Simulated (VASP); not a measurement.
# A VASP study of Cr2SbP (r2SCAN + D3(BJ) + U): structure first, properties next

Wanted: the relaxed cell of Cr2SbP and its properties. The steps: rough relaxation of the start cell, full relaxation (r2SCAN + D3(BJ) + U), density, ELF and potential (r2SCAN + D3(BJ) + U), bands along the symmetry lines (r2SCAN + D3(BJ) + U), density of states (r2SCAN + D3(BJ) + U) and band structure (r2SCAN + D3(BJ) + U + SOC). The cell is invented: it takes the structure of a Materials Project entry for Cr2SbAs (space group 187 there), with some of its atoms replaced by other elements, volume scaled by an estimate. It may not be a known or stable phase.

Method: r2SCAN with D3(BJ), DFT+U (Cr d 6.2 eV), spin-polarised from a ferromagnetic start; plane waves and PAW (Sb, Cr_pv, P), in VASP 6.6.1.

## 1. Set-up

Before any relaxation, the start is as follows. Symmetry: P-6m2, No. 187, hexagonal system. The conventional cell has a = 3.794 Å, b = 3.794 Å, c = 5.844 Å, α = 90.00°, β = 90.00°, γ = 120.00°. Nearest to Sb lie 6 Cr at 2.69 Å. Nearest to Cr lie 3 P at 2.58 Å and 3 Sb at 2.69 Å and 1 Cr at 2.73 Å. Nearest to P lie 6 Cr at 2.58 Å. It derives from Cr2SbAs. it takes the structure of a Materials Project entry for Cr2SbAs (space group 187 there), with some of its atoms replaced by other elements, volume scaled by an estimate. Farther neighbours are not listed.

## 2. Rough relaxation of the start cell

The start is only an estimate, so a cheap relaxation brings it near a minimum before any careful run. r2SCAN adds the kinetic-energy density, costs more than a GGA and is run with LASPH. A dispersion term adds the long-range attraction that semilocal functionals lack. D3 with Becke-Johnson damping keeps a finite attraction at short range. A Hubbard U penalises fractional filling of the localised shell, which semilocal functionals favour.

Contents of INCAR:

```
SYSTEM = Cr2SbP
PREC = Normal
ENCUT = 400
EDIFF = 1E-05
NELM = 60
ISMEAR = -1
SIGMA = 0.05
LREAL = .FALSE.
ALGO = Normal
METAGGA = R2SCAN
IVDW = 12
VDW_S6 = 1
VDW_S8 = 0.78981345
VDW_A1 = 0.49484001
VDW_A2 = 5.73083694
LASPH = .TRUE.
NBANDS = 29
ISPIN = 2
MAGMOM = 0 3 3 0
LDAU = .TRUE.
LDAUTYPE = 2
LDAUL = -1 2 -1
LDAUU = 0 6.2 0
LDAUJ = 0 0 0
LDAUPRINT = 1
LMAXMIX = 4
LORBIT = 11
LWAVE = .FALSE.
LCHARG = .FALSE.
KPAR = 2
IBRION = 2
NSW = 40
ISIF = 3
EDIFFG = -0.04
```

Contents of POSCAR:

```
Cr2SbP
1.0
    3.7943790000      0.0000000000      0.0000000000
   -1.8971890000      3.2860280000      0.0000000000
    0.0000000000      0.0000000000      5.8442630000
Sb Cr P
1 2 1
Direct
    0.0000000000      0.0000000000      0.0000000000
    0.6666666700      0.3333333300      0.7339000000
    0.6666666700      0.3333333300      0.2661000000
    0.3333333300      0.6666666700      0.5000000000
```

Contents of KPOINTS:

```
Automatic mesh
0
Gamma
5 5 3
0 0 0
```

Potentials, in the order of the species: Sb, Cr_pv and P (PBE family, release 64).

On the command line:

```
$ mpirun -np 2 vasp_std
```

The program printed:

```text
[banner, memory and clock lines left out]
running    2 mpi-ranks, on    1 nodes
 distrk:  each k-point on    1 cores,    2 groups
 distr:  one band on    1 cores,    1 groups

 POSCAR found type information on POSCAR SbCrP
 POSCAR found :  3 types and       4 ions
|                                                                             |
|               ----> ADVICE to this user running VASP <----                  |
|                                                                             |
|     You enforced a specific xc type in the INCAR file but a different       |
|     [... a line on the potential file left out ...]
|     I HOPE YOU KNOW WHAT YOU ARE DOING!                                     |
|                                                                             |

 LDA part: xc-table for (None), standard interpolation
 POSCAR, INCAR and KPOINTS ok, starting setup
 FFT: planning ... GRIDC
 FFT: planning ... GRID_SOFT
 FFT: planning ... GRID
 WAVECAR not read
 entering main loop
       N       E                     dE             d eps       ncg     rms          rms(c)
DAV:   1     0.257269100243E+03    0.25727E+03   -0.15902E+04  1248   0.972E+02
DAV:   2    -0.472426989587E+02   -0.30451E+03   -0.29229E+03  1210   0.322E+02
DAV:   3    -0.615353120074E+02   -0.14293E+02   -0.13922E+02  1371   0.784E+01
DAV:   4    -0.618099898825E+02   -0.27468E+00   -0.27226E+00  1373   0.105E+01
DAV:   5    -0.618215778506E+02   -0.11588E-01   -0.11416E-01  1774   0.201E+00    0.164E+01
DAV:   6    -0.594869079452E+02    0.23347E+01   -0.40949E+01  1318   0.534E+01    0.221E+01
DAV:   7    -0.588286573273E+02    0.65825E+00   -0.52119E+00  1326   0.219E+01    0.830E+00
DAV:   8    -0.586957571486E+02    0.13290E+00   -0.13132E+00  1483   0.952E+00    0.389E+00
DAV:   9    -0.587680286757E+02   -0.72272E-01   -0.57775E-01  1426   0.565E+00    0.178E+00
DAV:  10    -0.587830923880E+02   -0.15064E-01   -0.82724E-02  1329   0.237E+00    0.819E-01
DAV:  11    -0.587854061757E+02   -0.23138E-02   -0.21247E-02  1485   0.108E+00    0.318E-01
DAV:  12    -0.587875656679E+02   -0.21595E-02   -0.53456E-03  1470   0.467E-01    0.140E-01
DAV:  13    -0.587881362025E+02   -0.57053E-03   -0.87555E-04  1427   0.157E-01    0.812E-02
DAV:  14    -0.587883106596E+02   -0.17446E-03   -0.28425E-04  1445   0.113E-01    0.386E-02
DAV:  15    -0.587883427524E+02   -0.32093E-04   -0.10954E-04  1391   0.710E-02    0.198E-02
DAV:  16    -0.587883401275E+02    0.26249E-05   -0.14135E-05   878   0.221E-02
   1 F= -.59597511E+02 E0= -.59593250E+02  d E =-.595975E+02  mag=     6.6891
 curvature:   0.00 expect dE= 0.000E+00 dE for cont linesearch  0.000E+00
 trial: gam= 0.00000 g(F)=  0.470E-01 g(S)=  0.713E+00 ort = 0.000E+00 (trialstep = 0.100E+01)
 search vector abs. value=  0.760E+00
 bond charge predicted
       N       E                     dE             d eps       ncg     rms          rms(c)
DAV:   1    -0.738217399008E+02   -0.15033E+02   -0.19469E+02  1307   0.151E+02    0.104E+03
DAV:   2    -0.529610243706E+02    0.20861E+02   -0.26576E+02  1521   0.105E+02    0.121E+03
DAV:   3    -0.624179083504E+02   -0.94569E+01   -0.26536E+01  1315   0.368E+01    0.390E+02
DAV:   4    -0.588718032475E+02    0.35461E+01   -0.12683E+01  1443   0.284E+01    0.252E+02
DAV:   5    -0.592066925802E+02   -0.33489E+00   -0.12920E+00  1409   0.787E+00    0.228E+02
DAV:   6    -0.593743456671E+02   -0.16765E+00   -0.32215E-01  1453   0.475E+00    0.191E+02
DAV:   7    -0.593080921780E+02    0.66253E-01   -0.23304E-01  1477   0.249E+00    0.741E+01
DAV:   8    -0.591559492519E+02    0.15214E+00   -0.41704E-01  1516   0.467E+00    0.108E+01
DAV:   9    -0.591622338371E+02   -0.62846E-02   -0.62285E-02  1560   0.128E+00    0.990E-01
DAV:  10    -0.591638420474E+02   -0.16082E-02   -0.58191E-03  1445   0.424E-01    0.271E-01
DAV:  11    -0.591636829113E+02    0.15914E-03   -0.10594E-03  1541   0.164E-01    0.485E-01
DAV:  12    -0.591635881344E+02    0.94777E-04   -0.10825E-03  1381   0.148E-01    0.454E-01
DAV:  13    -0.591635775708E+02    0.10564E-04   -0.32801E-04  1491   0.146E-01    0.165E-01
DAV:  14    -0.591635652530E+02    0.12318E-04   -0.68871E-05  1424   0.500E-02    0.725E-02
DAV:  15    -0.591635570586E+02    0.81945E-05   -0.20392E-05  1081   0.316E-02
   2 F= -.60099696E+02 E0= -.60096258E+02  d E =-.502185E+00  mag=     6.8062
[... from here on, the cycles between the ionic steps are left out ...]
   3 F= -.60111179E+02 E0= -.60107456E+02  d E =-.513667E+00  mag=     6.8043
   4 F= -.60119451E+02 E0= -.60115303E+02  d E =-.521939E+00  mag=     6.7960
   5 F= -.60234433E+02 E0= -.60232088E+02  d E =-.114982E+00  mag=     6.7674
   6 F= -.60316818E+02 E0= -.60311380E+02  d E =-.197368E+00  mag=     6.7981
   7 F= -.60330477E+02 E0= -.60323343E+02  d E =-.211026E+00  mag=     6.9951
   8 F= -.60343100E+02 E0= -.60337722E+02  d E =-.223650E+00  mag=     7.1176
   9 F= -.60345358E+02 E0= -.60339299E+02  d E =-.225765E-02  mag=     7.1200
  10 F= -.60350025E+02 E0= -.60344087E+02  d E =-.692446E-02  mag=     7.1194
  11 F= -.60350125E+02 E0= -.60344314E+02  d E =-.702479E-02  mag=     7.1197
  12 F= -.60353737E+02 E0= -.60347793E+02  d E =-.361173E-02  mag=     7.1194
  13 F= -.60356582E+02 E0= -.60350630E+02  d E =-.645691E-02  mag=     7.1187
  14 F= -.60356215E+02 E0= -.60351255E+02  d E =-.609014E-02  mag=     7.1162
  15 F= -.60357439E+02 E0= -.60351828E+02  d E =-.731370E-02  mag=     7.1178
  16 F= -.60357666E+02 E0= -.60351908E+02  d E =-.226873E-03  mag=     7.1182
 ZBRENT: can't locate minimum, use default step
 trial-energy change:   -0.000227  1 .order   -0.000429   -0.000485   -0.000372
 step:   1.5461(harm=  1.6629)  dis= 0.00551  next Energy=   -60.358482 (dE=-0.104E-02)
 bond charge predicted
       N       E                     dE             d eps       ncg     rms          rms(c)
DAV:   1    -0.593714216431E+02   -0.13017E-01   -0.49724E-01  1327   0.103E+01    0.118E+00
DAV:   2    -0.593625691725E+02    0.88525E-02   -0.89706E-02  1441   0.305E+00    0.778E-01
DAV:   3    -0.593638410397E+02   -0.12719E-02   -0.10144E-02  1428   0.688E-01    0.328E-01
DAV:   4    -0.593634827863E+02    0.35825E-03   -0.28706E-03  1432   0.522E-01    0.164E-01
DAV:   5    -0.593634383339E+02    0.44452E-04   -0.84662E-04  1395   0.178E-01    0.129E-01
DAV:   6    -0.593633782722E+02    0.60062E-04   -0.30402E-04  1468   0.155E-01    0.979E-02
DAV:   7    -0.593633613069E+02    0.16965E-04   -0.24568E-05  1202   0.453E-02    0.492E-02
DAV:   8    -0.593634262716E+02   -0.64965E-04   -0.25748E-05  1127   0.379E-02    0.802E-03
DAV:   9    -0.593634271195E+02   -0.84789E-06   -0.42698E-06   685   0.157E-02
  17 F= -.60357608E+02 E0= -.60351674E+02  d E =-.169156E-03  mag=     7.1190
 curvature:  -1.34 expect dE=-0.337E-03 dE for cont linesearch -0.227E-04
 trial: gam= 0.00000 g(F)=  0.101E-03 g(S)=  0.149E-03 ort =-0.186E-03 (trialstep = 0.618E+00)
 search vector abs. value=  0.250E-03
 reached required accuracy - stopping structural energy minimisation
```

Wall time 4.7 min (2 MPI ranks of Intel Xeon 6975P-C (Granite Rapids), shared host); peak memory 0.34 GiB.

Lines that name or quote the potential files are left out of all logs, and their timing lines are given in words.

From OUTCAR (step 2):

```text
ion  position               nearest neighbor table
   1  0.000  0.000  0.000-   2 2.69   3 2.69   2 2.69   3 2.69   2 2.69   3 2.69
   2  0.667  0.333  0.734-   4 2.58   4 2.58   4 2.58   1 2.69   1 2.69   1 2.69   3 2.73   3 3.11

  LATTYP: Found a hexagonal cell.
 ALAT       =     3.7943790000
 C/A-ratio  =     1.5402422900

 Subroutine GETGRP returns: Found 12 space group operations
 (whereof 12 operations were pure point group operations)

The static configuration has the point symmetry D_3h.

 Found     10 irreducible k-points:

   k-points           NKPTS =     10   k-points in BZ     NKDIM =     10   number of bands    NBANDS=     29

   dimension x,y,z NGX =    20 NGY =   20 NGZ =   30
   dimension x,y,z NGXF=    40 NGYF=   40 NGZF=   60

   ENCUT  =  400.0 eV  29.40 Ry    5.42 a.u.   6.19  6.19  9.53*2*pi/ulx,y,z

   NELECT =      34.0000    total number of electrons

 k-points in reciprocal lattice and weights: Automatic mesh
   0.00000000  0.00000000  0.00000000       0.013
   0.20000000  0.00000000  0.00000000       0.080
   0.40000000  0.00000000  0.00000000       0.080
   0.20000000  0.20000000  0.00000000       0.080
   0.40000000  0.20000000  0.00000000       0.080
   0.00000000  0.00000000  0.33333333       0.027
   0.20000000  0.00000000  0.33333333       0.160
   0.40000000  0.00000000  0.33333333       0.160
   0.20000000  0.20000000  0.33333333       0.160
   0.40000000  0.20000000  0.33333333       0.160

 Edisp (eV)   -0.99927

atom =   2  type =  2  l = 2

 onsite density matrix

spin component  1

  0.8509 -0.0000 -0.0000  0.1006  0.0000
 -0.0000  0.7187 -0.0000  0.0000  0.1006
 -0.0000 -0.0000  0.9178 -0.0000 -0.0000
  0.1006  0.0000 -0.0000  0.7187  0.0000
  0.0000  0.1006 -0.0000  0.0000  0.8509

spin component  2

  0.0270  0.0000 -0.0000 -0.0233  0.0000
  0.0000  0.0479  0.0000  0.0000 -0.0233
 -0.0000  0.0000  0.0161  0.0000 -0.0000
 -0.0233  0.0000  0.0000  0.0479 -0.0000
  0.0000 -0.0233 -0.0000 -0.0000  0.0270

 occupancies and eigenvectors

  o =  0.0119  v =  0.0000  0.0000  0.0000  0.0000  0.0000 -0.2840  0.5115  0.0000 -0.1839  0.7899      0.0000  0.0000  0.0000  0.0000  0.0000  0.0000  0.0000  0.0000  0.0000  0.0000
  o =  0.0119  v =  0.0000  0.0000  0.0000  0.0000  0.0000 -0.7899 -0.1839 -0.0000 -0.5115 -0.2840      0.0000  0.0000  0.0000  0.0000  0.0000  0.0000  0.0000  0.0000  0.0000  0.0000
  o =  0.0161  v =  0.0000  0.0000  0.0000  0.0000  0.0000  0.0000  0.0000 -1.0000  0.0000  0.0000      0.0000  0.0000  0.0000  0.0000  0.0000  0.0000  0.0000  0.0000  0.0000  0.0000
  o =  0.0630  v =  0.0000  0.0000  0.0000  0.0000  0.0000  0.1839  0.7899  0.0000 -0.2840 -0.5115      0.0000  0.0000  0.0000  0.0000  0.0000  0.0000  0.0000  0.0000  0.0000  0.0000
  o =  0.0630  v =  0.0000  0.0000  0.0000  0.0000  0.0000 -0.5115  0.2840  0.0000  0.7899 -0.1839      0.0000  0.0000  0.0000  0.0000  0.0000  0.0000  0.0000  0.0000  0.0000  0.0000
  o =  0.6644  v = -0.1606 -0.8283  0.0000  0.2977  0.4467  0.0000  0.0000  0.0000  0.0000  0.0000      0.0000  0.0000  0.0000  0.0000  0.0000  0.0000  0.0000  0.0000  0.0000  0.0000
  o =  0.6644  v = -0.4467  0.2977 -0.0000  0.8283 -0.1606  0.0000  0.0000  0.0000  0.0000  0.0000      0.0000  0.0000  0.0000  0.0000  0.0000  0.0000  0.0000  0.0000  0.0000  0.0000
  o =  0.9052  v =  0.2977 -0.4467 -0.0000  0.1606 -0.8283  0.0000  0.0000  0.0000  0.0000  0.0000      0.0000  0.0000  0.0000  0.0000  0.0000  0.0000  0.0000  0.0000  0.0000  0.0000
  o =  0.9052  v =  0.8283  0.1606  0.0000  0.4467  0.2977  0.0000  0.0000  0.0000  0.0000  0.0000      0.0000  0.0000  0.0000  0.0000  0.0000  0.0000  0.0000  0.0000  0.0000  0.0000
  o =  0.9178  v =  0.0000  0.0000 -1.0000  0.0000  0.0000  0.0000  0.0000  0.0000  0.0000  0.0000      0.0000  0.0000  0.0000  0.0000  0.0000  0.0000  0.0000  0.0000  0.0000  0.0000

atom =   3  type =  2  l = 2

 onsite density matrix

spin component  1

  0.8509  0.0000 -0.0000 -0.1006  0.0000
  0.0000  0.7187  0.0000  0.0000 -0.1006
 -0.0000  0.0000  0.9178  0.0000 -0.0000
 -0.1006  0.0000  0.0000  0.7187 -0.0000
  0.0000 -0.1006 -0.0000 -0.0000  0.8509

spin component  2

  0.0270 -0.0000 -0.0000  0.0233  0.0000
 -0.0000  0.0479 -0.0000  0.0000  0.0233
 -0.0000 -0.0000  0.0161 -0.0000 -0.0000
  0.0233  0.0000 -0.0000  0.0479  0.0000
  0.0000  0.0233 -0.0000  0.0000  0.0270

 occupancies and eigenvectors

  o =  0.0119  v =  0.0000  0.0000  0.0000  0.0000  0.0000 -0.2840 -0.5115  0.0000  0.1839  0.7899      0.0000  0.0000  0.0000  0.0000  0.0000  0.0000  0.0000  0.0000  0.0000  0.0000
  o =  0.0119  v =  0.0000  0.0000  0.0000  0.0000  0.0000 -0.7899  0.1839 -0.0000  0.5115 -0.2840      0.0000  0.0000  0.0000  0.0000  0.0000  0.0000  0.0000  0.0000  0.0000  0.0000
  o =  0.0161  v =  0.0000  0.0000  0.0000  0.0000  0.0000  0.0000 -0.0000 -1.0000 -0.0000  0.0000      0.0000  0.0000  0.0000  0.0000  0.0000  0.0000  0.0000  0.0000  0.0000  0.0000
  o =  0.0630  v =  0.0000  0.0000  0.0000  0.0000  0.0000  0.1839 -0.7899  0.0000  0.2840 -0.5115      0.0000  0.0000  0.0000  0.0000  0.0000  0.0000  0.0000  0.0000  0.0000  0.0000
  o =  0.0630  v =  0.0000  0.0000  0.0000  0.0000  0.0000 -0.5115 -0.2840  0.0000 -0.7899 -0.1839      0.0000  0.0000  0.0000  0.0000  0.0000  0.0000  0.0000  0.0000  0.0000  0.0000
  o =  0.6644  v = -0.1606  0.8283  0.0000 -0.2977  0.4467  0.0000  0.0000  0.0000  0.0000  0.0000      0.0000  0.0000  0.0000  0.0000  0.0000  0.0000  0.0000  0.0000  0.0000  0.0000
  o =  0.6644  v = -0.4467 -0.2977 -0.0000 -0.8283 -0.1606  0.0000  0.0000  0.0000  0.0000  0.0000      0.0000  0.0000  0.0000  0.0000  0.0000  0.0000  0.0000  0.0000  0.0000  0.0000
  o =  0.9052  v =  0.2977  0.4467 -0.0000 -0.1606 -0.8283  0.0000  0.0000  0.0000  0.0000  0.0000      0.0000  0.0000  0.0000  0.0000  0.0000  0.0000  0.0000  0.0000  0.0000  0.0000
  o =  0.9052  v =  0.8283 -0.1606  0.0000 -0.4467  0.2977  0.0000  0.0000  0.0000  0.0000  0.0000      0.0000  0.0000  0.0000  0.0000  0.0000  0.0000  0.0000  0.0000  0.0000  0.0000
  o =  0.9178  v =  0.0000 -0.0000 -1.0000 -0.0000  0.0000  0.0000  0.0000  0.0000  0.0000  0.0000      0.0000  0.0000  0.0000  0.0000  0.0000  0.0000  0.0000  0.0000  0.0000  0.0000

 average (electrostatic) potential at core
       1 -90.3428       2 -72.7776       3 -72.7776       4 -83.5664

 E-fermi :   7.2751

 spin component 1
 k-point     1 :       0.0000    0.0000    0.0000
  band No.  band energies     occupation
    ...
     15       3.9710      1.00000
     16       4.3179      1.00000
     17       4.3180      1.00000
     18       5.5426      1.00000
     19       5.5427      1.00000
     20       7.3673      0.13641
     21       9.5696      0.00000
     22       9.5697      0.00000
     23      10.0062      0.00000
     24      10.0221      0.00000
    ...

 k-point     2 :       0.2000    0.0000    0.0000
  band No.  band energies     occupation
    ...
     16       4.1175      1.00000
     17       4.1700      1.00000
     18       4.9838      1.00000
     19       5.5499      1.00000
     20       7.0282      0.99288
     21       8.4102      0.00000
     22       8.6739      0.00000
     23       8.9691      0.00000
     24      10.0193      0.00000
     25      10.0203      0.00000
    ...

 k-point     3 :       0.4000    0.0000    0.0000
  band No.  band energies     occupation
    ...
     16       4.0402      1.00000
     17       4.3223      1.00000
     18       4.6565      1.00000
     19       4.9349      1.00000
     20       5.6006      1.00000
     21       7.2929      0.41191
     22       7.3381      0.22073
     23       8.4371      0.00000
     24      10.0202      0.00000
     25      10.0252      0.00000
    ...

 k-point     4 :       0.2000    0.2000    0.0000
  band No.  band energies     occupation
    ...
     17       4.2876      1.00000
     18       4.6694      1.00000
     19       5.4240      1.00000
     20       5.6804      1.00000
     21       6.2723      1.00000
     22       8.6171      0.00000
     23       8.7478      0.00000
     24       9.1461      0.00000
     25      10.0033      0.00000
     26      10.0218      0.00000
    ...

 k-point     5 :       0.4000    0.2000    0.0000
  band No.  band energies     occupation
    ...
     17       4.4588      1.00000
     18       4.6204      1.00000
     19       4.6482      1.00000
     20       5.4655      1.00000
     21       6.4355      1.00000
     22       7.4303      0.04290
     23       7.9671      0.00000
     24       8.4200      0.00000
     25       9.9503      0.00000
     26      10.0226      0.00000
    ...

 k-point     6 :       0.0000    0.0000    0.3333
  band No.  band energies     occupation
    ...
     16       4.4092      1.00000
     17       4.4092      1.00000
     18       5.3585      1.00000
     19       5.3586      1.00000
     20       6.1315      1.00000
     21       9.9376      0.00000
     22       9.9376      0.00000
     23      10.0185      0.00000
     24      10.0231      0.00000
     25      11.1218      0.00000
    ...

 Edisp (eV)   -0.99418

  Total      -0.03876    -0.03876    -0.09685    -0.00000    -0.00000     0.00000
  in kB      -0.79065    -0.79065    -1.97553    -0.00000    -0.00000     0.00000
  external pressure =       -1.19 kB  Pullay stress =        0.00 kB

  energy-cutoff  :      400.00
  volume of cell :       78.55
      direct lattice vectors                 reciprocal lattice vectors
     3.590518820 -0.000000036 -0.000000000     0.278511284  0.160798550 -0.000000000
    -1.795258968  3.109480032 -0.000000000     0.000000003  0.321597179 -0.000000000
     0.000000000  0.000000000  7.035357132     0.000000000  0.000000000  0.142139195

 POSITION                                       TOTAL-FORCE (eV/Angst)
 -----------------------------------------------------------------------------------
      0.00000     -0.00000     -0.00000        -0.000000     -0.000000      0.000000
      1.79526      1.03649      5.00599        -0.000000     -0.000000     -0.032372
      1.79526      1.03649      2.02937         0.000000      0.000000      0.032372
      0.00000      2.07299      3.51768        -0.000000      0.000000     -0.000000
 -----------------------------------------------------------------------------------
    total drift:                               -0.000030      0.000019      0.000000

  FREE ENERGIE OF THE ION-ELECTRON SYSTEM (eV)
  ---------------------------------------------------
  free  energy   TOTEN  =       -60.3576079954 eV

  energy  without entropy=      -60.3457390537  energy(sigma->0) =      -60.35167352

 reached required accuracy - stopping structural energy minimisation

 total charge
# of ion       s       p       d       tot
------------------------------------------
    1        1.151   1.287   0.030   2.468
    2        0.292   6.177   4.200  10.669
    3        0.292   6.177   4.200  10.669
    4        1.021   1.535   0.000   2.556
--------------------------------------------------
tot          2.755  15.175   8.430  26.361

 magnetization (x)
# of ion       s       p       d       tot
------------------------------------------
    1       -0.023  -0.206   0.004  -0.226
    2        0.042   0.021   3.877   3.940
    3        0.042   0.021   3.877   3.940
    4       -0.050  -0.423   0.000  -0.473
--------------------------------------------------
tot          0.011  -0.588   7.757   7.181

[... 6 further parts left out ...]
```

The magnetic state follows from one typed start and may not be the lowest. The k-mesh is coarse for a metal. A U on the itinerant d states of such a compound is hard to justify; it moves the bands at the Fermi level and favours large moments. This relaxation is a rough one on cheap settings, only to bring the start near its minimum. The PAW data sets were made with PBE, which is usual practice but a small mismatch for other functionals. The run keeps the 12 symmetry operations of its start, so it cannot find a distortion of lower symmetry.

(Part 1 of 6 ends here.)

[Lines on the potential files, build, host, timing and source positions are cut from VASP's logs without a mark.]

[Logs are printed without paths, hosts, clocks, repeated set-up lines and the standing remarks that a program may print on its own settings, such as how far it seeks lower states.]

[Hosts, paths, dates, database ids (printed as entryN), source tags and the programs' standing remarks are cut or masked in the printed files.]

[A measured line is paired with the nearest computed mode of its activity, which favours agreement.]

[In band tables of VASP the shares of atoms and orbitals are scaled to a sum of 1 inside the atoms' spheres.]
